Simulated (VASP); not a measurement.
# ZrSe2: structure and properties in VASP, part 2 of 7

Aim: relax ZrSe2 with optB86b-vdW, compute its properties on that cell and hold them against experiment. The start is a cell from a database of measured crystal structures.

VASP 6.6.1, plane waves and PAW; the level of theory is named at each step.

So far, gap on the k-mesh (eV): step 2 (full relaxation (optB86b-vdW)) 0.238. The relaxed cell has a = 3.768, c = 6.138 Å (conventional setting).

The database entry behind the starting cell differs from later determinations by our own check (c about 0.8 % long), so it need not match the best structure at ambient conditions.

## (3) Second relaxation

Level of this step: optB86b-vdW; plane waves and PAW (Zr_sv, Se) (VASP).

A relaxation keeps the plane waves of the cell it began with, so it is repeated from the new cell, on a basis made for it.

INCAR reads:

```
SYSTEM = ZrSe2
PREC = Accurate
ENCUT = 400
EDIFF = 1E-06
NELM = 100
ISMEAR = 0
SIGMA = 0.05
LREAL = .FALSE.
ALGO = Normal
GGA = MK
AGGAC = 0
LUSE_VDW = .TRUE.
PARAM1 = 0.1234
PARAM2 = 1
LASPH = .TRUE.
NBANDS = 18
LORBIT = 11
LWAVE = .FALSE.
LCHARG = .FALSE.
KPAR = 2
IBRION = 2
NSW = 60
ISIF = 3
EDIFFG = -0.01
```

POSCAR reads:

```
ZrSe2
1.0
    3.7684205857      0.0000000000      0.0000000000
   -1.8842102928      3.2635479594      0.0000000000
    0.0000000000      0.0000000000      6.1384074702
Zr Se
1 2
Direct
    0.0000000000      0.0000000000      0.0000000000
    0.3333333333      0.6666666667      0.2593020597
    0.6666666667      0.3333333333      0.7406979403
```

KPOINTS reads:

```
Automatic mesh
0
Gamma
7 7 4
0 0 0
```

The projector-augmented-wave data sets are Zr_sv and Se (PBE family, release 64).

Run with:

```
> mpirun -np 2 vasp_std
```

Log:

```text
[banner, memory and clock lines left out]
running    2 mpi-ranks, on    1 nodes
 distrk:  each k-point on    1 cores,    2 groups
 distr:  one band on    1 cores,    1 groups

 POSCAR found type information on POSCAR ZrSe
 POSCAR found :  2 types and       3 ions
 [... a notice as in an earlier step ...]

 [... a notice as in an earlier step ...]

 LDA part: xc-table for (Slater+PW92), standard interpolation
 POSCAR, INCAR and KPOINTS ok, starting setup
 FFT: planning ... GRIDC
 FFT: planning ... GRID_SOFT
 FFT: planning ... GRID
 WAVECAR not read
 entering main loop
       N       E                     dE             d eps       ncg     rms          rms(c)
DAV:   1     0.145821952940E+03    0.14582E+03   -0.10201E+04  1008   0.991E+02
DAV:   2    -0.793992976475E+01   -0.15376E+03   -0.15095E+03  1336   0.253E+02
DAV:   3    -0.155686088107E+02   -0.76287E+01   -0.75995E+01  1678   0.510E+01
DAV:   4    -0.156858854916E+02   -0.11728E+00   -0.11713E+00  1360   0.579E+00
DAV:   5    -0.156885762322E+02   -0.26907E-02   -0.26900E-02  1522   0.664E-01    0.130E+01
DAV:   6    -0.141095242657E+02    0.15791E+01   -0.58018E+00  1178   0.129E+01    0.521E+00
DAV:   7    -0.140523197267E+02    0.57205E-01   -0.45281E-01  1200   0.371E+00    0.266E+00
DAV:   8    -0.140514409899E+02    0.87874E-03   -0.10002E-01  1334   0.185E+00    0.479E-01
DAV:   9    -0.140524354480E+02   -0.99446E-03   -0.11564E-02  1160   0.752E-01    0.244E-01
DAV:  10    -0.140527565625E+02   -0.32111E-03   -0.10423E-03  1428   0.252E-01    0.105E-01
DAV:  11    -0.140527264928E+02    0.30070E-04   -0.44002E-05  1266   0.430E-02    0.279E-02
DAV:  12    -0.140527329175E+02   -0.64247E-05   -0.17618E-05  1222   0.270E-02    0.774E-03
DAV:  13    -0.140527332396E+02   -0.32212E-06   -0.92356E-07   730   0.642E-03
   1 F= -.14052733E+02 E0= -.14052732E+02  d E =-.140527E+02
 curvature:   0.00 expect dE= 0.000E+00 dE for cont linesearch  0.000E+00
 trial: gam= 0.00000 g(F)=  0.359E-05 g(S)=  0.401E-04 ort = 0.000E+00 (trialstep = 0.100E+01)
 search vector abs. value=  0.437E-04
 bond charge predicted
       N       E                     dE             d eps       ncg     rms          rms(c)
DAV:   1    -0.140528932201E+02   -0.16030E-03   -0.55450E-03  1062   0.594E-01    0.996E-02
DAV:   2    -0.140527843874E+02    0.10883E-03   -0.30458E-04  1168   0.140E-01    0.364E-02
DAV:   3    -0.140527529534E+02    0.31434E-04   -0.11012E-04  1378   0.719E-02    0.169E-02
DAV:   4    -0.140527549752E+02   -0.20218E-05   -0.69455E-06  1370   0.148E-02    0.813E-03
DAV:   5    -0.140527563750E+02   -0.13998E-05   -0.31599E-06  1214   0.938E-03    0.347E-03
DAV:   6    -0.140527567743E+02   -0.39937E-06   -0.35873E-07   624   0.369E-03
   2 F= -.14052757E+02 E0= -.14052756E+02  d E =-.235347E-04
[...]
3 F= -.14052757E+02 E0= -.14052756E+02  d E =-.237590E-04
[...]
4 F= -.14052756E+02 E0= -.14052755E+02  d E =-.226637E-04
 curvature:  -1.08 expect dE=-0.268E-04 dE for cont linesearch -0.221E-06
 trial: gam= 0.63621 g(F)=  0.124E-04 g(S)=  0.124E-04 ort =-0.299E-05 (trialstep = 0.105E+01)
 search vector abs. value=  0.387E-04
 bond charge predicted
       N       E                     dE             d eps       ncg     rms          rms(c)
DAV:   1    -0.140527919731E+02   -0.35284E-04   -0.23056E-03  1030   0.349E-01    0.378E-02
DAV:   2    -0.140527672270E+02    0.24746E-04   -0.14071E-04  1208   0.700E-02    0.172E-02
DAV:   3    -0.140527627742E+02    0.44528E-05   -0.13023E-05  1242   0.217E-02    0.901E-03
DAV:   4    -0.140527612624E+02    0.15117E-05   -0.31380E-06  1018   0.121E-02    0.231E-03
DAV:   5    -0.140527612139E+02    0.48554E-07   -0.35941E-07   604   0.381E-03
   5 F= -.14052761E+02 E0= -.14052760E+02  d E =-.531054E-05
 trial-energy change:   -0.000005  1 .order   -0.000006   -0.000024    0.000012
 step:   0.6962(harm=  0.6962)  dis= 0.00051  next Energy=   -14.052764 (dE=-0.797E-05)
 reached required accuracy - stopping structural energy minimisation
```

Wall time 3.7 min (2 MPI ranks of Intel Xeon Platinum 8488C (Sapphire Rapids), shared host); peak memory 0.76 GiB; 7.3 min of CPU time.

From OUTCAR (step 3):

```text
  LATTYP: Found a hexagonal cell.
 ALAT       =     3.7684205857
 C/A-ratio  =     1.6289072121

The static configuration has the point symmetry D_3d.

 Found     28 irreducible k-points:

   ENCUT  =  400.0 eV  29.40 Ry    5.42 a.u.   6.15  6.15 10.01*2*pi/ulx,y,z

   NELECT =      24.0000    total number of electrons

 E-fermi :   4.6145

 k-point     1 :       0.0000    0.0000    0.0000
  band No.  band energies     occupation
    ...
      8       1.8604      2.00000
      9       1.8604      2.00000
     10       4.4654      1.99998
     11       4.4654      1.99998
     12       4.5050      1.99806
     13       5.5088      0.00000
     14       5.5088      0.00000
     15       5.8491      0.00000
     16       8.5759      0.00000
     17       8.5759      0.00000
    ...

 k-point     2 :       0.1429    0.0000    0.0000
  band No.  band energies     occupation
    ...
      8       1.5913      2.00000
      9       1.9549      2.00000
     10       3.0727      2.00000
     11       3.8630      2.00000
     12       4.3410      2.00000
     13       5.4851      0.00000
     14       6.1031      0.00000
     15       6.1999      0.00000
     16       8.2900      0.00000
     17       8.5908      0.00000
    ...

Total vdW correction in eV:      3.6467370

  Total        0.0052785      0.0052785     -0.0182000      0.0000000      0.0000000      0.0000000
  in kB        0.1121389      0.1121389     -0.3866530      0.0000000      0.0000000      0.0000000
  external PRESSURE =      -0.0541250 kB  Pullay stress =       0.0000000 kB

  energy-cutoff  :      400.00
  volume of cell :       75.42
      direct lattice vectors                 reciprocal lattice vectors
     3.765185560 -0.000000000  0.000000000     0.265591160  0.153339128 -0.000000000
    -1.882592780  3.260746345  0.000000000     0.000000000  0.306678255 -0.000000000
     0.000000000  0.000000000  6.142677983    -0.000000000 -0.000000000  0.162795446

 POSITION                                       TOTAL-FORCE (eV/Angst)
 -----------------------------------------------------------------------------------
      0.00000      0.00000      6.14268         0.000000     -0.000000      0.000000
     -0.00000      2.17383      1.59395        -0.000000     -0.000000     -0.001068
      1.88259      1.08692      4.54873         0.000000      0.000000      0.001068
 -----------------------------------------------------------------------------------
    total drift:                               -0.000000     -0.000000      0.000000

  FREE ENERGIE OF THE ION-ELECTRON SYSTEM (eV)
  ---------------------------------------------------
  free  energy   TOTEN  =       -14.0527612139 eV

  energy  without entropy=      -14.0527586119  energy(sigma->0) =      -14.05275991

Total vdW correction in eV:      3.6467341

 total charge
# of ion       s       p       d       tot
------------------------------------------
    1        2.167   6.005   1.469   9.642
    2        1.466   2.393   0.029   3.888
    3        1.466   2.393   0.029   3.888
--------------------------------------------------
tot          5.099  10.792   1.527  17.418

[... 5 parts as in an earlier step ...]

[... 6 further parts left out ...]
```

Little changed from the start: no atom moved by 0.005 Å and no cell edge by 0.1 %.

This step gave:

* Fermi energy: 4.614 eV
* pressure: -0.005413 GPa
* SCF cycles over all ionic steps: 29
* gap on the k-mesh: 0.2364 eV
* least direct gap on the k-mesh: 1.004 eV

It ends with a largest force of 0.001 eV/Å and a pressure of -0.01 GPa. The volume moved by only 0.10 %, so the volume is settled.

## (4) Single point with fields (optB86b-vdW)

The relaxed cell gets a fresh self-consistent run, on a basis set for its own volume, to fix the density and to check the remaining stress.

INCAR, as its differences from that of step 3:

```diff
@@ -18,7 +18,5 @@
 LWAVE = .FALSE.
-LCHARG = .FALSE.
-KPAR = 2
-IBRION = 2
-NSW = 60
-ISIF = 3
-EDIFFG = -0.01
+LCHARG = .TRUE.
+ISIF = 2
+LELF = .TRUE.
+LVHAR = .TRUE.
```

POSCAR reads:

```
ZrSe2
1.0
    3.7651855596      0.0000000000      0.0000000000
   -1.8825927798      3.2607463446      0.0000000000
    0.0000000000      0.0000000000      6.1426779831
Zr Se
1 2
Direct
    0.0000000000      0.0000000000      0.0000000000
    0.3333333333      0.6666666667      0.2594874620
    0.6666666667      0.3333333333      0.7405125380
```

KPOINTS is that of step 3.

Run with:

```
> mpirun -np 2 vasp_std
```

Log:

```text
[banner, memory and clock lines left out]
running    2 mpi-ranks, on    1 nodes
 distrk:  each k-point on    2 cores,    1 groups
 distr:  one band on    1 cores,    2 groups

 POSCAR found type information on POSCAR ZrSe
 POSCAR found :  2 types and       3 ions
 [... a notice as in an earlier step ...]

 [... a notice as in an earlier step ...]

 LDA part: xc-table for (Slater+PW92), standard interpolation
 POSCAR, INCAR and KPOINTS ok, starting setup
 FFT: planning ... GRIDC
 FFT: planning ... GRID_SOFT
 FFT: planning ... GRID
 WAVECAR not read
 entering main loop
       N       E                     dE             d eps       ncg     rms          rms(c)
DAV:   1     0.145267664933E+03    0.14527E+03   -0.10334E+04  1008   0.100E+03
DAV:   2    -0.787257807473E+01   -0.15314E+03   -0.15003E+03  1346   0.252E+02
DAV:   3    -0.155248471378E+02   -0.76523E+01   -0.76207E+01  1650   0.513E+01
DAV:   4    -0.156811047936E+02   -0.15626E+00   -0.15600E+00  1422   0.627E+00
DAV:   5    -0.156839612658E+02   -0.28565E-02   -0.28558E-02  1506   0.709E-01    0.130E+01
DAV:   6    -0.141104678822E+02    0.15735E+01   -0.58151E+00  1152   0.129E+01    0.522E+00
DAV:   7    -0.140525229513E+02    0.57945E-01   -0.45188E-01  1192   0.371E+00    0.267E+00
DAV:   8    -0.140514563499E+02    0.10666E-02   -0.10018E-01  1330   0.186E+00    0.484E-01
DAV:   9    -0.140524201505E+02   -0.96380E-03   -0.11502E-02  1128   0.754E-01    0.244E-01
DAV:  10    -0.140527384420E+02   -0.31829E-03   -0.10967E-03  1466   0.254E-01    0.105E-01
DAV:  11    -0.140527067132E+02    0.31729E-04   -0.51090E-05  1232   0.455E-02    0.277E-02
DAV:  12    -0.140527134736E+02   -0.67605E-05   -0.17324E-05  1268   0.267E-02    0.730E-03
DAV:  13    -0.140527138955E+02   -0.42182E-06   -0.11842E-06   842   0.733E-03
   1 F= -.14052714E+02 E0= -.14052713E+02  d E =-.262113E-05
```

The job ended after 42 s (2 MPI ranks; peak memory 0.57 GiB; 82 s of CPU time).

Parts of OUTCAR (step 4):

```text
  LATTYP: Found a hexagonal cell.
 ALAT       =     3.7651855596
 C/A-ratio  =     1.6314409704

The static configuration has the point symmetry D_3d.

 Found     28 irreducible k-points:

   ENCUT  =  400.0 eV  29.40 Ry    5.42 a.u.   6.14  6.14 10.02*2*pi/ulx,y,z

   NELECT =      24.0000    total number of electrons

 E-fermi :   4.6144

 k-point     1 :       0.0000    0.0000    0.0000
  band No.  band energies     occupation
    ...
      8       1.8603      2.00000
      9       1.8603      2.00000
     10       4.4654      1.99997
     11       4.4654      1.99997
     12       4.5049      1.99804
     13       5.5085      0.00000
     14       5.5085      0.00000
     15       5.8489      0.00000
     16       8.5757      0.00000
     17       8.5757      0.00000
    ...

 k-point     2 :       0.1429   -0.0000    0.0000
  band No.  band energies     occupation
    ...
      8       1.5912      2.00000
      9       1.9548      2.00000
     10       3.0726      2.00000
     11       3.8630      2.00000
     12       4.3410      2.00000
     13       5.4849      0.00000
     14       6.1028      0.00000
     15       6.1997      0.00000
     16       8.2898      0.00000
     17       8.5907      0.00000
    ...

Total vdW correction in eV:      3.6467234

  Total        0.0058605      0.0058605     -0.0158853     -0.0000000      0.0000000      0.0000000
  in kB        0.1245037      0.1245037     -0.3374767     -0.0000000      0.0000000      0.0000000
  external PRESSURE =      -0.0294898 kB  Pullay stress =       0.0000000 kB

  energy-cutoff  :      400.00
  volume of cell :       75.42
      direct lattice vectors                 reciprocal lattice vectors
     3.765185560  0.000000000  0.000000000     0.265591160  0.153339128  0.000000000
    -1.882592780  3.260746345  0.000000000     0.000000000  0.306678255  0.000000000
     0.000000000  0.000000000  6.142677983     0.000000000  0.000000000  0.162795446

 POSITION                                       TOTAL-FORCE (eV/Angst)
 -----------------------------------------------------------------------------------
      0.00000      0.00000      0.00000         0.000000      0.000000      0.000000
     -0.00000      2.17383      1.59395        -0.000000      0.000000     -0.001510
      1.88259      1.08692      4.54873         0.000000      0.000000      0.001510
 -----------------------------------------------------------------------------------
    total drift:                                0.000000     -0.000000      0.000000

  FREE ENERGIE OF THE ION-ELECTRON SYSTEM (eV)
  ---------------------------------------------------
  free  energy   TOTEN  =       -14.0527138955 eV

  energy  without entropy=      -14.0527112743  energy(sigma->0) =      -14.05271258

Total vdW correction in eV:      3.6467153

[... 5 parts as in an earlier step ...]

[... 6 further parts left out ...]
```

Numbers from this step:

| Item | Value |
| --- | --- |
| SCF cycles | 13 |
| pressure | -0.002949 GPa |
| gap on the k-mesh | 0.2363 eV |

Valence electrons inside each PAW sphere by angular momentum. Sphere charges, by row:

```tsv
atom	s (e)	p (e)	d (e)	tot (e)
Zr1	2.167	6.005	1.469	9.642
Se2	1.466	2.393	0.029	3.888
Se3	1.466	2.393	0.029	3.888
```

Electrostatic potential energy in the ac plane at fractional y = 0.000, with atoms of Zr within 0.2 Å of it. With pseudopotentials it is smooth inside the atoms' cores, unlike the true potential.

Values in eV, 22 rows by 14 columns, each cell a mean:
```
-65 -64 -54 -30 -10  -2   1   2   0  -3 -13 -38 -57 -65
-60 -55 -42 -20  -6  -1   1   1   1  -2  -8 -27 -46 -57
-39 -33 -22  -8  -3   0   1   1   0  -1  -3 -11 -25 -35
-14 -11  -6  -2  -1   0  -1  -1  -1   0  -1  -3  -7 -12
 -3  -2  -1   0   0  -1  -2  -2  -1   0   0   0  -1  -2
  1   2   2   2   1  -1  -2  -2  -1   0   1   2   2   1
  3   3   3   3   2   0  -1  -1  -1   1   2   3   3   3
  4   4   4   4   3   2   1   1   1   2   3   4   4   4
  5   5   5   4   4   3   3   3   3   4   4   5   5   5
  5   5   5   5   5   4   4   4   4   4   5   5   5   5
  5   5   5   5   5   5   4   4   4   5   5   5   5   5
  5   5   5   5   5   4   4   4   4   4   5   5   5   5
  5   5   5   5   4   4   3   3   3   4   4   5   5   5
  4   4   4   4   3   2   1   1   2   3   4   4   4   4
  4   4   4   3   2   1  -1  -1   0   1   3   3   4   4
  2   2   2   2   1   0  -2  -2  -2   0   2   2   2   2
 -1  -1   0   1   0  -1  -2  -2  -2   0   1   1   0  -1
 -9  -7  -4  -2   0   0  -1  -1  -1   0  -1  -2  -5  -8
-31 -26 -16  -5  -2   0   0   0   0  -1  -2  -8 -18 -28
-55 -49 -36 -16  -5  -1   1   1   1  -2  -6 -22 -40 -51
-65 -63 -52 -28  -9  -2   1   2   0  -3 -12 -36 -55 -64
-65 -65 -57 -33 -12  -2   1   2   0  -4 -15 -42 -60 -65
```
Columns run along a (3.8 Å; values clipped at the 3rd and 97th percentile), rows up along c (6.1 Å). Atoms in or near the plane, at fractional coordinates: Zr at (0.00, 0.00).

Valence density in the ac plane at fractional y = 0.000, with atoms of Zr within 0.2 Å of it. It is the smooth field of the valence electrons, not physical close to the nuclei.

Ten steps, logarithmic in the rise over the least value, from '0' (0.0 e/Å³) to '9' (5.6 e/Å³), each cell a mean:
```
99864222234789
98753333334678
66543333333456
43333344333334
22233344433222
11223344433211
11122334332211
00112233322110
00011222221100
00001111111000
00000111100000
00000111110000
00011122211000
00112233222100
01122333332111
11223344433211
12223344433222
33333344433333
65433333333455
88643333333578
99864222234689
99864222234799
```
Columns run along a (3.8 Å), rows up along c (6.1 Å). Atoms in or near the plane, at fractional coordinates: Zr at (0.00, 0.00).

ELF in the ac plane at fractional y = 0.000, with atoms of Zr within 0.2 Å of it. It is the smooth field of the valence electrons, not physical close to the nuclei.

Ten even steps from '0' (0.01) to '9' (0.80), each cell a mean:
```
99962133212799
99842355422589
76423678752256
21135899975211
00147999997310
01258999997420
01257999987420
00136889875310
00023566653100
00001122211000
00000000000000
00000111110000
00013455542100
00135788875210
01257899987410
01258999997420
00258999997410
11136899985211
55324688863235
99732466532489
99951134312799
89962122212899
```
Columns run along a (3.8 Å), rows up along c (6.1 Å). Atoms in or near the plane, at fractional coordinates: Zr at (0.00, 0.00).

In this run the pressure is 0.00 GPa, small enough to go on.

[end of part 2 of 7]

[Lines on the potential files, build, host, timing and source positions are cut from VASP's logs without a mark.]

[Logs are printed without paths, hosts, clocks, repeated set-up lines and the standing remarks that a program may print on its own settings, such as how far it seeks lower states.]

[Hosts, paths, dates, database ids (printed as entryN), source tags and the programs' standing remarks are cut or masked in the printed files.]

[A measured line is paired with the nearest computed mode of its activity, which favours agreement.]

[In band tables of VASP the shares of atoms and orbitals are scaled to a sum of 1 inside the atoms' spheres.]
